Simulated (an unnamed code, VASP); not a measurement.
# AlN in two plane-wave programs, part 2 of 3

One calculation is typed for both programs; each brings its own data sets. How far apart do they land? The cell is taken from a series of runs on this material, whose earlier steps may have relaxed, scaled, displaced or heated it; both programs get it as it stands.

VASP 6.6.1 and the unnamed code.

So far: The starting structure; the unnamed code: zone-centre phonons, LDA, pair 1.

### Step 3. VASP: zone-centre phonons, LDA, pair 1

Level of this step: LDA; plane waves and PAW (N, Al) (VASP).

The same cell, functional (in two slightly different forms) and mesh now go to VASP, with its own data sets.

Lines of VASP's logs that name or quote its potential files are left out.

File INCAR:

```
SYSTEM = AlN
PREC = Accurate
ENCUT = 600
EDIFF = 1E-08
NELM = 120
ISMEAR = 0
SIGMA = 0.01
LREAL = .FALSE.
ALGO = Normal
GGA = PW92
NBANDS = 10
LORBIT = 11
LWAVE = .FALSE.
LCHARG = .FALSE.
ISIF = 2
IBRION = 8
LEPSILON = .TRUE.
LASPH = .TRUE.
GGA_COMPAT = .FALSE.
EFERMI = MIDGAP
KPAR = 2
```

File POSCAR:

```
AlN
1.0
    0.0799611848      2.1641639686      2.1641639686
    2.1641639686      0.0799611848      2.1641639686
    2.1641639686      2.1641639686      0.0799611848
N Al
1 1
Direct
    0.2470801139      0.2470801139      0.2470801139
    0.0029198861      0.0029198861      0.0029198861
```

File KPOINTS:

```
Automatic mesh
0
Gamma
12 12 12
0 0 0
```

Potentials, in the order of the species: N and Al (LDA family, release 64).

Run with:

```
mpirun -np 2 vasp_std
```

Numbers of over 12 decimals in the logs are rounded to 6 here.

The log of the run:

```text
[banner, memory and clock lines left out]
running    2 mpi-ranks, on    1 nodes
 distrk:  each k-point on    1 cores,    2 groups
 distr:  one band on    1 cores,    1 groups

 POSCAR found type information on POSCAR N Al
 POSCAR found :  2 types and       2 ions
|                                                                             |
|               ----> ADVICE to this user running VASP <----                  |
|                                                                             |
|     You enforced a specific xc type in the INCAR file but a different       |
|     [... a line on the potential file left out ...]
|     I HOPE YOU KNOW WHAT YOU ARE DOING!                                     |
|                                                                             |

 LDA part: xc-table for (Slater(with rela. corr.)+PW92), standard interpolation
 POSCAR, INCAR and KPOINTS ok, starting setup
 FFT: planning ... GRIDC
 FFT: planning ... GRID_SOFT
 FFT: planning ... GRID
 WAVECAR not read
 entering main loop
       N       E                     dE             d eps       ncg     rms          rms(c)
DAV:   1     0.118059971471E+02    0.11806E+02   -0.44749E+03  3836   0.771E+02
DAV:   2    -0.182031388955E+02   -0.30009E+02   -0.28950E+02  4550   0.143E+02
DAV:   3    -0.190063231400E+02   -0.80318E+00   -0.80211E+00  4444   0.227E+01
DAV:   4    -0.190096212021E+02   -0.32981E-02   -0.32979E-02  4294   0.174E+00
DAV:   5    -0.190096480116E+02   -0.26810E-04   -0.26809E-04  4316   0.148E-01    0.913E+00
DAV:   6    -0.163499393033E+02    0.26597E+01   -0.13193E+01  3980   0.198E+01    0.310E+00
DAV:   7    -0.162960398804E+02    0.53899E-01   -0.12634E-01  4312   0.290E+00    0.202E+00
DAV:   8    -0.162668799714E+02    0.29160E-01   -0.27530E-02  4050   0.159E+00    0.344E-01
DAV:   9    -0.162666297507E+02    0.25022E-03   -0.11363E-03  4314   0.238E-01    0.183E-01
DAV:  10    -0.162666473832E+02   -0.17632E-04   -0.82577E-05  4128   0.690E-02    0.305E-02
DAV:  11    -0.162666454300E+02    0.19532E-05   -0.59581E-06  4182   0.194E-02    0.566E-03
DAV:  12    -0.162666454799E+02   -0.49910E-07   -0.42047E-07  4316   0.524E-03    0.265E-03
DAV:  13    -0.162666454773E+02    0.26329E-08   -0.25974E-08  3928   0.123E-03
   1 F= -.16266645E+02 E0= -.16266645E+02  d E =0.000000E+00
 Linear response reoptimize wavefunctions to high precision
DAV:   1    -0.162666454770E+02    0.25079E-09   -0.22785E-09  4206   0.348E-04
DAV:   2    -0.162666454770E+02   -0.32969E-11   -0.19781E-11  2074   0.437E-05
 Linear response G [H, r] |phi>, progress :
  Direction:   1
       N       E                     dE             d eps       ncg     rms
RMM:   1    -0.349966458435E+02   -0.34997E+02    0.13860E+00  9120   0.488E+01
RMM:   2    -0.301912924769E+02    0.48054E+01   -0.13689E+00  6024   0.889E+00
RMM:   3    -0.301853270873E+02    0.59654E-02   -0.20896E-02  6171   0.773E-01
RMM:   4    -0.301842606431E+02    0.10664E-02   -0.70812E-04  6598   0.906E-02
RMM:   5    -0.301842087642E+02    0.51879E-04   -0.60394E-05  6584   0.119E-02
RMM:   6    -0.301842037652E+02    0.49990E-05   -0.81276E-06  6946   0.163E-03
RMM:   7    -0.301842030550E+02    0.71021E-06   -0.94640E-07  6642   0.254E-04
RMM:   8    -0.301842029645E+02    0.90468E-07    0.10708E-07  5371   0.636E-05
RMM:   9    -0.301842028439E+02    0.12059E-06    0.16661E-08  4733   0.516E-05
RMM:  10    -0.301842027712E+02    0.72706E-07   -0.20153E-05  4420   0.516E-05
RMM:  11    -0.301842026628E+02    0.10843E-06   -0.13282E-05  3738   0.517E-05
RMM:  12    -0.301842026120E+02    0.50762E-07   -0.10017E-05  2979   0.517E-05
 Linear response G [H, r] |phi>, progress :
  Direction:   2
       N       E                     dE             d eps       ncg     rms
RMM:   1    -0.325557836522E+02   -0.32556E+02    0.41256E+00  9307   0.471E+01
RMM:   2    -0.308524630483E+02    0.17033E+01   -0.11530E+00  6031   0.831E+00
RMM:   3    -0.308489717138E+02    0.34913E-02   -0.18787E-02  6209   0.728E-01
RMM:   4    -0.308479494136E+02    0.10223E-02   -0.69775E-04  6588   0.862E-02
RMM:   5    -0.308478974020E+02    0.52012E-04   -0.67417E-05  6641   0.112E-02
RMM:   6    -0.308478924809E+02    0.49211E-05   -0.16288E-05  7046   0.158E-03
RMM:   7    -0.308478916619E+02    0.81904E-06   -0.81585E-06  6820   0.243E-04
RMM:   8    -0.308478915475E+02    0.11441E-06   -0.80555E-06  5476   0.646E-05
RMM:   9    -0.308478914257E+02    0.12179E-06   -0.13799E-05  4757   0.532E-05
RMM:  10    -0.308478914634E+02   -0.37736E-07   -0.11182E-05  4396   0.532E-05
RMM:  11    -0.308478914562E+02    0.72089E-08   -0.10866E-05  3737   0.534E-05
RMM:  12    -0.308478914381E+02    0.18093E-07   -0.11174E-05  3062   0.534E-05
 Linear response G [H, r] |phi>, progress :
  Direction:   3
       N       E                     dE             d eps       ncg     rms
RMM:   1    -0.282036871692E+02   -0.28204E+02    0.67757E+01  9012   0.483E+01
RMM:   2    -0.261090449579E+02    0.20946E+01   -0.11372E+00  6074   0.839E+00
RMM:   3    -0.261113370087E+02   -0.22921E-02   -0.90581E-03  6214   0.722E-01
RMM:   4    -0.261113425091E+02   -0.55005E-05   -0.11431E-04  6601   0.840E-02
RMM:   5    -0.261113429289E+02   -0.41981E-06   -0.24655E-06  6698   0.111E-02
RMM:   6    -0.261113429092E+02    0.19766E-07   -0.13488E-07  6963   0.154E-03
[...]
RMM:   1    -0.144276615297E+00   -0.14428E+00   -0.43356E-01  8638   0.186E+00
RMM:   2    -0.147087351911E+00   -0.28107E-02   -0.94409E-04  6119   0.211E-01
RMM:   3    -0.147094699982E+00   -0.73481E-05   -0.78954E-06  6234   0.185E-02
RMM:   4    -0.147094782914E+00   -0.82932E-07   -0.10256E-07  6464   0.205E-03
RMM:   5    -0.147094783757E+00   -0.84232E-09   -0.20596E-09  5996   0.262E-04
 change of polarisation eV/A/(eV/A) component  3 :     0.016    -0.054     0.294
 dielectric tensor                  component  3 :     0.151    -0.506     3.780
 Linear response to external field, progress :
  Direction:   1
       N       E                     dE             d eps       ncg     rms          rms(c)
RMM:   1    -0.191324488946E+00   -0.19132E+00   -0.65537E-01 21782   0.204E+00
RMM:   2    -0.195562734941E+00   -0.42382E-02   -0.13218E-03 15362   0.238E-01    0.645E-01
RMM:   3    -0.189302666784E+00    0.62601E-02   -0.31754E-03 15049   0.368E-01    0.378E-01
RMM:   4    -0.194946641171E+00   -0.56440E-02   -0.41416E-03 15199   0.432E-01    0.533E-02
RMM:   5    -0.195946369081E+00   -0.99973E-03   -0.55452E-05 15852   0.627E-02    0.136E-02
RMM:   6    -0.196187428360E+00   -0.24106E-03   -0.27512E-06 16208   0.125E-02    0.472E-03
RMM:   7    -0.196227209319E+00   -0.39781E-04   -0.12555E-07 16125   0.273E-03    0.402E-04
RMM:   8    -0.196233787671E+00   -0.65784E-05   -0.57499E-09 16818   0.504E-04    0.111E-04
RMM:   9    -0.196234301740E+00   -0.51407E-06   -0.13443E-11 14566   0.780E-05    0.897E-06
 change of polarisation eV/A/(eV/A) component  1 :     0.368     0.043    -0.032
 dielectric tensor                  component  1 :     4.474     0.409    -0.301
 Linear response to external field, progress :
  Direction:   2
       N       E                     dE             d eps       ncg     rms          rms(c)
RMM:   1    -0.191329336519E+00   -0.19133E+00   -0.65542E-01 21778   0.204E+00
RMM:   2    -0.195562783664E+00   -0.42334E-02   -0.13173E-03 15366   0.237E-01    0.645E-01
RMM:   3    -0.189302719722E+00    0.62601E-02   -0.31758E-03 15046   0.368E-01    0.378E-01
RMM:   4    -0.194946369009E+00   -0.56436E-02   -0.41418E-03 15196   0.432E-01    0.533E-02
RMM:   5    -0.195945949949E+00   -0.99958E-03   -0.55423E-05 15859   0.627E-02    0.137E-02
RMM:   6    -0.196187288387E+00   -0.24134E-03   -0.27646E-06 16207   0.125E-02    0.472E-03
RMM:   7    -0.196227067341E+00   -0.39779E-04   -0.12523E-07 16123   0.273E-03    0.403E-04
RMM:   8    -0.196233655049E+00   -0.65877E-05   -0.53021E-09 16809   0.504E-04    0.111E-04
RMM:   9    -0.196234169322E+00   -0.51427E-06    0.61140E-11 14562   0.780E-05    0.897E-06
 change of polarisation eV/A/(eV/A) component  2 :     0.023     0.368    -0.012
 dielectric tensor                  component  2 :     0.218     4.474    -0.110
 Linear response to external field, progress :
  Direction:   3
       N       E                     dE             d eps       ncg     rms          rms(c)
RMM:   1    -0.191319609091E+00   -0.19132E+00   -0.65532E-01 21778   0.204E+00
RMM:   2    -0.195562797215E+00   -0.42432E-02   -0.13193E-03 15362   0.237E-01    0.645E-01
RMM:   3    -0.189302697100E+00    0.62601E-02   -0.31756E-03 15049   0.368E-01    0.378E-01
RMM:   4    -0.194946491654E+00   -0.56438E-02   -0.41422E-03 15199   0.432E-01    0.533E-02
RMM:   5    -0.195945992228E+00   -0.99950E-03   -0.55434E-05 15856   0.627E-02    0.137E-02
RMM:   6    -0.196187483451E+00   -0.24149E-03   -0.27368E-06 16212   0.125E-02    0.472E-03
RMM:   7    -0.196227253769E+00   -0.39770E-04   -0.12311E-07 16148   0.273E-03    0.403E-04
RMM:   8    -0.196233848599E+00   -0.65948E-05   -0.59811E-09 16800   0.504E-04    0.111E-04
RMM:   9    -0.196234362307E+00   -0.51371E-06   -0.25905E-10 14576   0.780E-05    0.897E-06
 change of polarisation eV/A/(eV/A) component  3 :     0.043    -0.031     0.368
 dielectric tensor                  component  3 :     0.404    -0.296     4.474
 Linear response DOF=           2
 Linear response progress:
  Degree of freedom:   1/  2
       N       E                     dE             d eps       ncg     rms          rms(c)
RMM:   1    -0.233794723523E+00   -0.23379E+00    0.19779E-01 18281   0.326E+00
RMM:   2    -0.233762169967E+00    0.32554E-04   -0.21691E-03 14831   0.405E-01    0.197E-01
RMM:   3    -0.234565747936E+00   -0.80358E-03   -0.79345E-04 13991   0.194E-01    0.966E-02
RMM:   4    -0.236503185157E+00   -0.19374E-02   -0.68054E-04 14081   0.176E-01    0.221E-02
RMM:   5    -0.236535133228E+00   -0.31948E-04   -0.17931E-05 15960   0.331E-02    0.191E-03
RMM:   6    -0.236556457315E+00   -0.21324E-04   -0.18638E-07 16238   0.303E-03    0.846E-04
RMM:   7    -0.236556787500E+00   -0.33019E-06   -0.72729E-08 16221   0.589E-04    0.914E-05
RMM:   8    -0.236555834848E+00    0.95265E-06   -0.49215E-08 16505   0.756E-05    0.314E-05
RMM:   9    -0.236555877828E+00   -0.42980E-07   -0.47081E-08 16976   0.237E-05    0.447E-06
RMM:  10    -0.236555857593E+00    0.20234E-07   -0.48745E-08 16847   0.667E-06    0.112E-06
RMM:  11    -0.236555860325E+00   -0.27312E-08   -0.47612E-08 13031   0.405E-06    0.141E-07
 first order change of Fermi-energy  -0.25549E+00
 force on displaced ion       1 direction 1 : -18.203   0.309   0.309
 Born effective charge ion    1 direction 1 :  -2.526  -0.014  -0.014
 Linear response progress:
  Degree of freedom:   2/  2
       N       E                     dE             d eps       ncg     rms          rms(c)
RMM:   1    -0.628630474140E-02   -0.62863E-02   -0.45738E-03 22442   0.692E-01
RMM:   2    -0.575193096108E-02    0.53437E-03   -0.19198E-04 14675   0.113E-01    0.979E-02
RMM:   3    -0.564636015889E-02    0.10557E-03   -0.77670E-05 15352   0.570E-02    0.523E-02
RMM:   4    -0.567103908619E-02   -0.24679E-04   -0.57648E-05 15309   0.497E-02    0.901E-03
RMM:   5    -0.567600356989E-02   -0.49645E-05   -0.22608E-07 15687   0.505E-03    0.332E-03
RMM:   6    -0.567677492231E-02   -0.77135E-06    0.29268E-07 15511   0.291E-03    0.437E-04
RMM:   7    -0.567584793688E-02    0.92699E-06   -0.97258E-08 15812   0.482E-04    0.641E-05
RMM:   8    -0.567582255771E-02    0.25379E-07   -0.45149E-08 16097   0.585E-05    0.306E-05
RMM:   9    -0.567581902483E-02    0.35329E-08   -0.35674E-08 16631   0.122E-05    0.196E-06
 first order change of Fermi-energy   0.25596E+00
 force on displaced ion       2 direction 1 : -18.205   0.310   0.310
 Born effective charge ion    2 direction 1 :   2.526   0.014   0.014
 Born effective charges drift removed
 Linear response finished
```

From OUTCAR (step 3):

```text
ion  position               nearest neighbor table
   1  0.247  0.247  0.247-   2 1.83   2 1.83   2 1.83   2 1.86
   2  0.003  0.003  0.003-   1 1.83   1 1.83   1 1.83   1 1.86

  LATTYP: Found a trigonal (rhomboedric) cell.
 ALAT       =     3.0616343931
 COS(alpha) =     0.5365815851

 Subroutine GETGRP returns: Found  6 space group operations
 (whereof  6 operations were pure point group operations)

The static configuration has the point symmetry C_3v.

 Found    189 irreducible k-points:

   k-points           NKPTS =    189   k-points in BZ     NKDIM =    189   number of bands    NBANDS=     10

   dimension x,y,z NGX =    24 NGY =   24 NGZ =   24
   dimension x,y,z NGXF=    48 NGYF=   48 NGZF=   48

   ENCUT  =  600.0 eV  44.10 Ry    6.64 a.u.   6.11  6.11  6.11*2*pi/ulx,y,z

   NELECT =       8.0000    total number of electrons

 k-points in reciprocal lattice and weights: Automatic mesh
   0.00000000  0.00000000  0.00000000       0.001
   0.08333333  0.00000000  0.00000000       0.003
   0.16666667  0.00000000  0.00000000       0.003
   0.25000000  0.00000000  0.00000000       0.003
   0.33333333  0.00000000  0.00000000       0.003
   0.41666667  0.00000000 -0.00000000       0.003
   0.50000000  0.00000000  0.00000000       0.002
   0.08333333  0.08333333  0.00000000       0.003
   0.16666667  0.08333333  0.00000000       0.007
[...]
-0.41666667  0.50000000  0.41666667       0.003
   0.50000000  0.50000000  0.50000000       0.001

 average (electrostatic) potential at core
       1 -58.9387       2 -68.7713

  Total        1.9638537      1.9638537      1.9638537     -0.9558424     -0.9558424     -0.9558424
  in kB      164.3121580    164.3121580    164.3121580    -79.9736412    -79.9736412    -79.9736412
  external PRESSURE =     164.3121580 kB  Pullay stress =       0.0000000 kB

  energy-cutoff  :      600.00
  volume of cell :       19.15
      direct lattice vectors                 reciprocal lattice vectors
     0.079961185  2.164163969  2.164163969    -0.244251383  0.235548379  0.235548379
     2.164163969  0.079961185  2.164163969     0.235548379 -0.244251383  0.235548379
     2.164163969  2.164163969  0.079961185     0.235548379  0.235548379 -0.244251383

 POSITION                                       TOTAL-FORCE (eV/Angst)
 -----------------------------------------------------------------------------------
      1.08920      1.08920      1.08920        -0.007219     -0.007219     -0.007219
      0.01287      0.01287      0.01287         0.007219      0.007219      0.007219
 -----------------------------------------------------------------------------------
    total drift:                                0.000058      0.000058      0.000058

 MACROSCOPIC STATIC DIELECTRIC TENSOR (including local field effects in DFT)
 ------------------------------------------------------
           4.473547     0.054030     0.054030
           0.054030     4.473547     0.054030
           0.054030     0.054030     4.473547
 ------------------------------------------------------

 PIEZOELECTRIC TENSOR (including local field effects)  for field in x, y, z        (C/m^2)
          XX          YY          ZZ          XY          YZ          ZX
  --------------------------------------------------------------------------------
  x     0.00417    -0.02881    -0.02881    -0.03710    -0.58170    -0.03710
  y    -0.02881     0.00417    -0.02881    -0.03710    -0.03710    -0.58170
  z    -0.02881    -0.02881     0.00417    -0.58170    -0.03710    -0.03710

 BORN EFFECTIVE CHARGES (including local field effects) (in |e|, cummulative output)
 ---------------------------------------------------------------------------------
 ion    1
    1    -2.52617    -0.01346    -0.01346
    2    -0.01346    -2.52617    -0.01346
    3    -0.01346    -0.01346    -2.52617
 ion    2
    1     2.52617     0.01346     0.01346
    2     0.01346     2.52617     0.01346
    3     0.01346     0.01346     2.52617

 Eigenvectors and eigenvalues of the dynamical matrix
 ----------------------------------------------------

   1 f  =   22.155294 THz   139.205816 2PiTHz  739.021051 cm-1    91.626891 meV
             X         Y         Z           dx          dy          dz
      1.089201  1.089201  1.089201    -0.305805    0.661843   -0.356038
      0.012872  0.012872  0.012872     0.220313   -0.476815    0.256502

   2 f  =   22.155294 THz   139.205816 2PiTHz  739.021051 cm-1    91.626891 meV
             X         Y         Z           dx          dy          dz
      1.089201  1.089201  1.089201    -0.587674    0.029002    0.558672
      0.012872  0.012872  0.012872     0.423381   -0.020894   -0.402487

   3 f  =   21.593334 THz   135.674918 2PiTHz  720.276089 cm-1    89.302813 meV
             X         Y         Z           dx          dy          dz
      1.089201  1.089201  1.089201     0.468462    0.468462    0.468462
      0.012872  0.012872  0.012872    -0.337456   -0.337456   -0.337456

   4 f/i=    0.000178 THz     0.001120 2PiTHz    0.005945 cm-1     0.000737 meV
             X         Y         Z           dx          dy          dz
      1.089201  1.089201  1.089201     0.337456    0.337456    0.337456
      0.012872  0.012872  0.012872     0.468462    0.468462    0.468462

   5 f/i=    0.001069 THz     0.006719 2PiTHz    0.035669 cm-1     0.004422 meV
             X         Y         Z           dx          dy          dz
      1.089201  1.089201  1.089201    -0.314512   -0.153635    0.468147
      0.012872  0.012872  0.012872    -0.436559   -0.213253    0.649812

   6 f/i=    0.001069 THz     0.006719 2PiTHz    0.035669 cm-1     0.004422 meV
             X         Y         Z           dx          dy          dz
      1.089201  1.089201  1.089201    -0.358986    0.451869   -0.092883
      0.012872  0.012872  0.012872    -0.498291    0.627217   -0.128926

 MACROSCOPIC STATIC DIELECTRIC TENSOR IONIC CONTRIBUTION
 ------------------------------------------------------
           3.315933     0.093333     0.093333
           0.093333     3.315933     0.093333
           0.093333     0.093333     3.315933
 ------------------------------------------------------

 ELASTIC MODULI CONTR FROM IONIC RELAXATION (kBar)
 Direction    XX          YY          ZZ          XY          YZ          ZX
 --------------------------------------------------------------------------------
 XX         -26.8902    -17.7350    -17.7350     30.4641    123.3464     31.7315
 YY         -17.7350    -26.8902    -17.7350     31.7315     30.4641    123.3464
 ZZ         -17.7350    -17.7350    -26.8902    123.3464     31.7315     30.4641
 XY          30.4641     31.7315    123.3464   -803.7708    125.8611    125.8611
 YZ         123.3464     30.4641     31.7315    125.8611   -803.7708    125.8611
 ZX          31.7315    123.3464     30.4641    125.8611    125.8611   -803.7708
 --------------------------------------------------------------------------------

 PIEZOELECTRIC TENSOR IONIC CONTR  for field in x, y, z        (C/m^2)
          XX          YY          ZZ          XY          YZ          ZX
  --------------------------------------------------------------------------------
  x    -0.25434    -0.09271    -0.09271    -0.11789     1.52185    -0.09551
  y    -0.09271    -0.25434    -0.09271    -0.09551    -0.11789     1.52185
  z    -0.09271    -0.09271    -0.25434     1.52185    -0.09551    -0.11789
```

### Step 4. Comparison

Known differences besides the potentials themselves: fixed occupations in the unnamed code, narrow Gaussian smearing in VASP; the cutoff is 420 eV in the unnamed code and 600 eV in VASP; VASP's log shows a relativistic correction to its local exchange, the unnamed code's none. Total energies have different zeros and are not compared.

Both answers:

```csv
quantity,unnamed code,VASP,difference
ε∞ xx,4.48,4.47,+0.08 %
ε∞ yy,4.48,4.47,+0.08 %
ε∞ zz,4.48,4.47,+0.08 %
Born charge of N1 (mean of the diagonal) (e),-2.54,-2.53,-0.01
Born charge of Al2 (mean of the diagonal) (e),2.54,2.53,+0.01
optical mode 1 (cm⁻¹),714.5,720.3,-0.81 %
optical mode 2 to 3 (cm⁻¹),732.9,739.0,-0.83 %
```

Modes are paired by rising frequency, not by their patterns, so a pair may set unlike modes beside each other; they are those without the splitting of longitudinal modes.

(Continued in part 3 of 3.)

[Lines on the potential files, build, host, timing and source positions are cut from VASP's logs without a mark.]

[Logs are printed without paths, hosts, clocks, repeated set-up lines and the standing remarks that a program may print on its own settings, such as how far it seeks lower states.]

[Hosts, paths, dates, database ids (printed as entryN), source tags and the programs' standing remarks are cut or masked in the printed files.]

[VASP runs that did not converge can be left out without a line of their own.]
